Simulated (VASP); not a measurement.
# Ag5Pb2O6 (P31m) in VASP: electric field gradients with r2SCAN

Aim: the electric field gradients of Ag5Pb2O6 with r2SCAN.

Everything below comes from runs of VASP 6.6.1. Logs are shortened: lines on timing, memory, paths and dates and some standing lists are left out, and cuts for length are marked.

### 1 The cell of the first run

Symmetry: P31m, No. 157, trigonal system. Conventional cell: a = 6.066 Å, b = 6.066 Å, c = 6.529 Å, α = 90.00°, β = 90.00°, γ = 120.00°. Within 2.8 Å of Ag (site symmetry m) lie 2 O at 2.15 Å. Within 3.1 Å of Ag (site symmetry 3m) lie 3 O at 2.33 Å and 1 Ag at 3.03 Å. Within 3.1 Å of Ag (site symmetry 3m) lie 3 O at 2.36 Å and 1 Ag at 3.03 Å. Within 3.0 Å of Pb (site symmetry 3) lie 6 O at 2.28 Å. O (site symmetry m) has 2 Ag at 2.15 to 2.33 Å and 2 Pb at 2.28 Å within 2.8 Å. Within 2.8 Å of O (site symmetry m) lie 2 Ag at 2.15 to 2.36 Å and 2 Pb at 2.28 Å.

### 2 Electric field gradients, r2SCAN

Input file POSCAR:

```
Ag5Pb2O6
1.0
    6.0658968377      0.0000000000      0.0000000000
   -3.0329484189      5.2532207582      0.0000000000
    0.0000000000      0.0000000000      6.5292790000
Ag Pb O
5 2 6
Direct
    0.5008655050      0.0000000000      0.5214560000
    0.0000000000      0.0000000000      0.2737760000
    0.4991344950      0.4991344950      0.5214560000
    0.0000000000      0.5008655050      0.5214560000
    0.0000000000      0.0000000000      0.7377070000
    0.3333333333      0.6666666667      0.0203410000
    0.6666666667      0.3333333333      0.0203410000
    0.0000000000      0.6218314950      0.2127430000
    0.3761155050      0.0000000000      0.8290790000
    0.6218314950      0.0000000000      0.2127430000
    0.3781685050      0.3781685050      0.2127430000
    0.0000000000      0.3761155050      0.8290790000
    0.6238844950      0.6238844950      0.8290790000
```

Input file INCAR.step1:

```
SYSTEM = Ag5Pb2O6
  ALGO = Normal
  EDIFF = 1E-4
  ENCUT = 520
  GGA = PE
  ISMEAR = -1
  LASPH = .True.
  LCHARG = .False.
  LREAL = .False.
  LWAVE = .True.
  NBANDS = 72
  NELM = 100
  PREC = Accurate
  SIGMA = 0.05
```

Input file INCAR.step2:

```
SYSTEM = Ag5Pb2O6
  ALGO = Normal
  EDIFF = 1E-8
  ENCUT = 520
  ISIF = 2
  ISMEAR = -1
  ISTART = 1
  LASPH = .True.
  LCHARG = .False.
  LEFG = .True.
  LMIXTAU = .True.
  LREAL = .False.
  LWAVE = .False.
  METAGGA = R2SCAN
  NBANDS = 72
  NELM = 100
  PREC = Accurate
  SIGMA = 0.05
```

Input file KPOINTS:

```
k-points
0
Gamma
  6 6 5
  0 0 0
```

Potentials or basis: VASP PAW PBE potentials, release 64 (Ag, Pb_d, O).

Started as:

```
$ cat potpaw_PBE.64/Ag/POTCAR potpaw_PBE.64/Pb_d/POTCAR potpaw_PBE.64/O/POTCAR > POTCAR
$ cp INCAR.step1 INCAR
$ mpirun -np 1 vasp_std > vasp.out
$ cp INCAR.step2 INCAR
$ mpirun -np 1 vasp_std > vasp.out
```

OUTCAR:

```text
SYSTEM = Ag5Pb2O6
   EDIFF = 1E-8
   ENCUT = 520
   ISIF = 2
   ISMEAR = -1
   ISTART = 1
   LASPH = .True.
   LREAL = .False.
   METAGGA = R2SCAN
   NELM = 100
   PREC = Accurate

 ion  position               nearest neighbor table
   1  0.501  0.000  0.521-  10 2.15   9 2.15   4 3.03   4 3.03   3 3.03   3 3.03   5 3.34   5 3.35
                             2 3.43   2 3.44   7 3.70   6 3.70   7 3.71   6 3.71
   2  0.000  0.000  0.274-  11 2.33  10 2.33   8 2.33   5 3.03   3 3.43   1 3.43   4 3.43   3 3.44
                             1 3.44   4 3.44   5 3.50   7 3.87   6 3.87   6 3.87   7 3.87   6 3.87
   3  0.499  0.499  0.521-  11 2.15  13 2.15   4 3.03   4 3.03   1 3.03   1 3.03   5 3.34   5 3.35
                             2 3.43   2 3.44   7 3.70   6 3.70   7 3.71   6 3.71
   4  0.000  0.501  0.521-   8 2.15  12 2.15   1 3.03   1 3.03   3 3.03   3 3.03   5 3.34   5 3.35
                             2 3.43   2 3.44   6 3.70   7 3.70   6 3.71   7 3.71
   5  0.000  0.000  0.738-  13 2.36   9 2.36  12 2.36   2 3.03   3 3.34   1 3.34   4 3.34   3 3.35
                             1 3.35   4 3.35   2 3.50
   6  0.333  0.667  0.020-   9 2.28  12 2.28  13 2.28   8 2.28  10 2.28  11 2.28   7 3.50   7 3.50
                             7 3.50   4 3.70   1 3.70   3 3.70   4 3.71   1 3.71   3 3.71   2 3.87
   7  0.667  0.333  0.020-  12 2.28   9 2.28  13 2.28  10 2.28   8 2.28  11 2.28   6 3.50   6 3.50
                             6 3.50   4 3.70   1 3.70   3 3.70   4 3.71   1 3.71   3 3.71   2 3.87
   8  0.000  0.622  0.213-   4 2.15   6 2.28   7 2.28   2 2.33
   9  0.376  0.000  0.829-   1 2.15   6 2.28   7 2.28   5 2.36
  10  0.622  0.000  0.213-   1 2.15   7 2.28   6 2.28   2 2.33
  11  0.378  0.378  0.213-   3 2.15   7 2.28   6 2.28   2 2.33
  12  0.000  0.376  0.829-   4 2.15   7 2.28   6 2.28   5 2.36
  13  0.624  0.624  0.829-   3 2.15   6 2.28   7 2.28   5 2.36

  LATTYP: Found a hexagonal cell.
 ALAT       =     6.0658968377
 C/A-ratio  =     1.0763913688

  Lattice vectors:

 A1 = (   6.0658968377,   0.0000000000,   0.0000000000)
 A2 = (  -3.0329484189,   5.2532207582,   0.0000000000)
 A3 = (   0.0000000000,   0.0000000000,   6.5292790000)

Analysis of symmetry for initial positions (statically):
=====================================================================
 Subroutine PRICEL returns:
 Original cell was already a primitive cell.

 Routine SETGRP: Setting up the symmetry group for a
 hexagonal supercell.

 Subroutine GETGRP returns: Found  6 space group operations
 (whereof  6 operations were pure point group operations)
 out of a pool of 24 trial point group operations.

The static configuration has the point symmetry C_3v.

Analysis of symmetry for dynamics (positions and initial velocities):
=====================================================================
 Subroutine PRICEL returns:
 Original cell was already a primitive cell.

 Routine SETGRP: Setting up the symmetry group for a
 hexagonal supercell.

 Subroutine GETGRP returns: Found  6 space group operations
 (whereof  6 operations were pure point group operations)
 out of a pool of 24 trial point group operations.

The dynamic configuration has the point symmetry C_3v.

 Subroutine INISYM returns: Found  6 space group operations
 (whereof  6 operations are pure point group operations),
 and found     1 'primitive' translations

----------------------------------------------------------------------------------------

                                     Primitive cell

  volume of cell :     208.0587

  direct lattice vectors                    reciprocal lattice vectors
     6.065896838  0.000000000  0.000000000     0.164856084  0.095179705  0.000000000
    -3.032948419  5.253220758  0.000000000     0.000000000  0.190359409  0.000000000
     0.000000000  0.000000000  6.529279000     0.000000000  0.000000000  0.153156267

  length of vectors
     6.065896838  6.065896838  6.529279000     0.190359409  0.190359409  0.153156267

  position of ions in fractional coordinates (direct lattice)
     0.500865505  0.000000000  0.521456000
     0.000000000  0.000000000  0.273776000
     0.499134495  0.499134495  0.521456000
     0.000000000  0.500865505  0.521456000
     0.000000000  0.000000000  0.737707000
     0.333333333  0.666666667  0.020341000
     0.666666667  0.333333333  0.020341000
     0.000000000  0.621831495  0.212743000
     0.376115505  0.000000000  0.829079000
     0.621831495  0.000000000  0.212743000
     0.378168505  0.378168505  0.212743000
     0.000000000  0.376115505  0.829079000
     0.623884495  0.623884495  0.829079000

  ion indices of the primitive-cell ions
   primitive index   ion index
                 1           1
                 2           2
                 3           3
                 4           4
[... 94 lines left out ...]
   EMIN   =  10.00;   EMAX   =-10.00  energy-range for DOS
   EFERMI =   0.00;   METHOD = LEGACY
   ISMEAR =    -1;   SIGMA  =   0.05  broadening in eV -4-tet -1-fermi 0-gaus
   EFERMI_NEDOS =   21; number of points for ismear=-14 and -15
   IALGO  =     38    algorithm
   IMIX   =      4    mixing-type and parameters
     AMIX     =   0.40;   BMIX     =  1.00
     AMIX_MAG =   1.60;   BMIX_MAG =  1.00
  volume/ion in A,a.u.               =      16.00       108.00
  Fermi-wavevector in a.u.,A,eV,Ry     =   1.358924  2.567994 25.125533  1.846675
  Thomas-Fermi vector in A             =   2.485716
   LORBIT       =      0    0 simple, 1 ext, 2 COOP (PROOUT), +10 PAW based schemes
   METAGGA = R2SCAN    functional components
   LHFCALC =     F    Hartree Fock is set to
   AEXX    =    0.0000 exact exchange contribution
   IVDW    =     0    specifies the selected vdW correction
   LEPSILON=     F    determine dielectric tensor
   LRPA    =     F    only Hartree local field effects (RPA)
 non-spin polarized calculation
  energy-cutoff  :      520.00
  volume of cell :      208.06
 maximum number of plane-waves:      5634
 NGX is ok and might be reduce to    48
   NGX = 23   NGY = 23   NGZ = 25

 number of electron     119.0000010 magnetization

 Free energy of the ion-electron system (eV)
  ---------------------------------------------------
  ext. energy  EPLUGINS =         0.00000000
  ---------------------------------------------------
  free energy    TOTEN  =      -262.60347236 eV

  energy without entropy =     -262.58980566  energy(sigma->0) =     -262.59663901

 E-fermi :   5.4667     XC(G=0): -11.3841

 val. band max:        5.4307380319   @ k =   0.1667   0.1667   0.4000
 cond. band min:       5.5948272829   @ k =  -0.1667   0.5000   0.2000
 fundamental gap:      0.1640892510
 Fermi energy:         5.4667468162

 k-point     1 :       0.0000    0.0000    0.0000
  band No.  band energies     occupation
      1     -14.6370      2.00000
      2     -14.3275      2.00000
      3     -14.3275      2.00000
      4     -14.2011      2.00000
      5     -14.2011      2.00000
      6     -13.8005      2.00000
[... 1765 lines left out ...]
     70      12.2409      0.00000
     71      12.6947      0.00000

 [... further k-points ...]

 [bands above 71 left out]

------------------------ aborting loop because EDIFF is reached ----------------------------------------

  FORCE on cell =-STRESS in cart. coord.  units (eV):
  Direction    XX          YY          ZZ          XY          YZ          ZX
  --------------------------------------------------------------------------------------
  -------------------------------------------------------------------------------------
  Total       -5.4791333     -5.4791333     -6.5010183      0.0000000      0.0000000     -0.0000000
  in kB      -42.1926253    -42.1926253    -50.0617550      0.0000000      0.0000000     -0.0000000
  external PRESSURE =     -44.8156685 kB  Pullay stress =       0.0000000 kB

 VOLUME and BASIS-vectors are now :
 -----------------------------------------------------------------------------
  energy-cutoff  :      520.00
  volume of cell :      208.06
      direct lattice vectors                 reciprocal lattice vectors
     6.065896838  0.000000000  0.000000000     0.164856084  0.095179705  0.000000000
    -3.032948419  5.253220758  0.000000000     0.000000000  0.190359409  0.000000000
     0.000000000  0.000000000  6.529279000     0.000000000  0.000000000  0.153156267

 POSITION                                       TOTAL-FORCE (eV/Angst)
 -----------------------------------------------------------------------------------
      3.03820      0.00000      3.40473         0.001056      0.000000     -0.011034
      0.00000      0.00000      1.78756        -0.000000      0.000000      0.033974
      1.51385      2.62206      3.40473        -0.000528     -0.000914     -0.011034
     -1.51910      2.63116      3.40473        -0.000528      0.000914     -0.011034
      0.00000      0.00000      4.81669        -0.000000      0.000000      0.081837
     -0.00000      3.50215      0.13281        -0.000000      0.000000     -0.005837
      3.03295      1.75107      0.13281         0.000000      0.000000     -0.005837
     -1.88598      3.26662      1.38906         0.041209     -0.071376      0.018235
      2.28148      0.00000      5.41329         0.087436      0.000000     -0.041913
      3.77197      0.00000      1.38906        -0.082417      0.000000      0.018235
      1.14697      1.98660      1.38906         0.041209      0.071376      0.018235
     -1.14074      1.97582      5.41329        -0.043718      0.075722     -0.041913
      1.89221      3.27740      5.41329        -0.043718     -0.075722     -0.041913
 -----------------------------------------------------------------------------------
    total drift:                                0.000009      0.000016      0.000360

  FREE ENERGIE OF THE ION-ELECTRON SYSTEM (eV)
  ---------------------------------------------------
  free  energy   TOTEN  =      -262.6034723590 eV

  energy  without entropy=     -262.5898056575  energy(sigma->0) =     -262.59663901

 Electric field gradients (V/A^2)
---------------------------------------------------------------------
 ion       V_xx      V_yy      V_zz      V_xy      V_xz      V_yz
---------------------------------------------------------------------
   1      48.973    71.054  -120.027     0.001    64.881    -0.000
   2     -60.652   -60.651   121.302     0.001     0.000     0.000
   3      65.533    54.493  -120.026    -9.561   -32.441   -56.189
   4      65.533    54.494  -120.027     9.562   -32.441    56.189
   5     -46.863   -46.862    93.725     0.001     0.000     0.000
   6     -24.628   -24.629    49.257    -0.001     0.000     0.000
   7     -24.628   -24.629    49.257    -0.001     0.000     0.000
   8       9.228   -27.168    17.941    31.522    -7.460    12.921
   9     -48.487    28.557    19.930     0.003    16.958     0.000
  10     -45.369    27.428    17.941     0.001    14.920    -0.000
  11       9.228   -27.169    17.941   -31.520    -7.460   -12.922
  12       9.293   -29.224    19.930    33.363    -8.479    14.686
  13       9.294   -29.224    19.931   -33.357    -8.479   -14.686
---------------------------------------------------------------------

 Electric field gradients after diagonalization (V/A^2)
 (convention: |V_zz| > |V_xx| > |V_yy|)
----------------------------------------------------------------------
 ion       V_xx      V_yy      V_zz     asymmetry (V_yy - V_xx)/ V_zz
----------------------------------------------------------------------
   1      71.054    71.008  -142.062       0.000
   2     -60.652   -60.650   121.302       0.000
   3      71.053    71.009  -142.062       0.000
   4      71.054    71.008  -142.062       0.000
   5     -46.864   -46.861    93.725       0.000
   6     -24.630   -24.627    49.257       0.000
   7     -24.630   -24.627    49.257       0.000
   8      27.428    21.281   -48.709       0.126
   9      28.557    23.903   -52.460       0.089
  10      27.428    21.281   -48.709       0.126
  11      27.426    21.282   -48.708       0.126
  12      28.557    23.903   -52.460       0.089
  13      28.552    23.904   -52.456       0.089
----------------------------------------------------------------------

           NMR quadrupolar parameters

 Cq : quadrupolar parameter    Cq=e*Q*V_zz/h
 eta: asymmetry parameters     (V_yy - V_xx)/ V_zz
 Q  : nuclear electric quadrupole moment in mb (millibarn)
----------------------------------------------------------------------
 ion       Cq(MHz)       eta       Q (mb)
----------------------------------------------------------------------
   1      -0.344       0.000       1.000
   2       0.293       0.000       1.000
   3      -0.344       0.000       1.000
   4      -0.344       0.000       1.000
   5       0.227       0.000       1.000
   6       0.119       0.000       1.000
   7       0.119       0.000       1.000
   8      -0.118       0.126       1.000
   9      -0.127       0.089       1.000
  10      -0.118       0.126       1.000
  11      -0.118       0.126       1.000
  12      -0.127       0.089       1.000
  13      -0.127       0.089       1.000
----------------------------------------------------------------------
```

Wall time 33 min (1 thread of Intel Xeon Platinum 8375C at 2.90GHz (Ice Lake), shared host); peak memory 0.57 GiB.

What came out:

```
Free energy   : -262.6035 eV
Pressure      : -4.5 GPa
Largest force : 0.097 eV/Å
```

Forces in eV/Å, atoms in the order of the input:
```
Ag   0.001  0.000 -0.011
Ag   0.000  0.000  0.034
Ag  -0.001 -0.001 -0.011
Ag  -0.001  0.001 -0.011
Ag   0.000  0.000  0.082
Pb   0.000  0.000 -0.006
Pb   0.000  0.000 -0.006
O    0.041 -0.071  0.018
O    0.087  0.000 -0.042
O   -0.082  0.000  0.018
O    0.041  0.071  0.018
O   -0.044  0.076 -0.042
O   -0.044 -0.076 -0.042
```

Levels at points of the mesh, in eV from the Fermi level:
```
           k point  band 58  band 59  band 60  band 61  band 62  band 63
(0.00, 0.00, 0.00)    -1.50    -1.18    -1.18     0.79     2.35     2.75
(0.50, 0.00, 0.00)    -1.70    -1.17     0.17     0.33     1.55     2.53
```

Electric field gradients, principal values (V/Å²):
```csv
atom,least,middle,greatest (by size)
1 Ag,71.008,71.054,-142.062
2 Ag,-60.650,-60.652,121.302
3 Ag,71.009,71.053,-142.062
4 Ag,71.008,71.054,-142.062
5 Ag,-46.861,-46.864,93.725
6 Pb,-24.627,-24.630,49.257
7 Pb,-24.627,-24.630,49.257
8 O,21.281,27.428,-48.709
9 O,23.903,28.557,-52.460
10 O,21.281,27.428,-48.709
11 O,21.282,27.426,-48.708
12 O,23.903,28.557,-52.460
13 O,23.904,28.552,-52.456
```

Caveat: without QUAD_EFG the Cq values of the log hold for a quadrupole moment of 1 mb, not for the nuclei; the PAW data sets were made with another functional, which shifts forces and pressure a little; spin-orbit coupling is left out, which moves the levels of the heavy elements; an odd number of electrons without spin polarisation forces a metal; a magnetic or distorted state may lie lower.
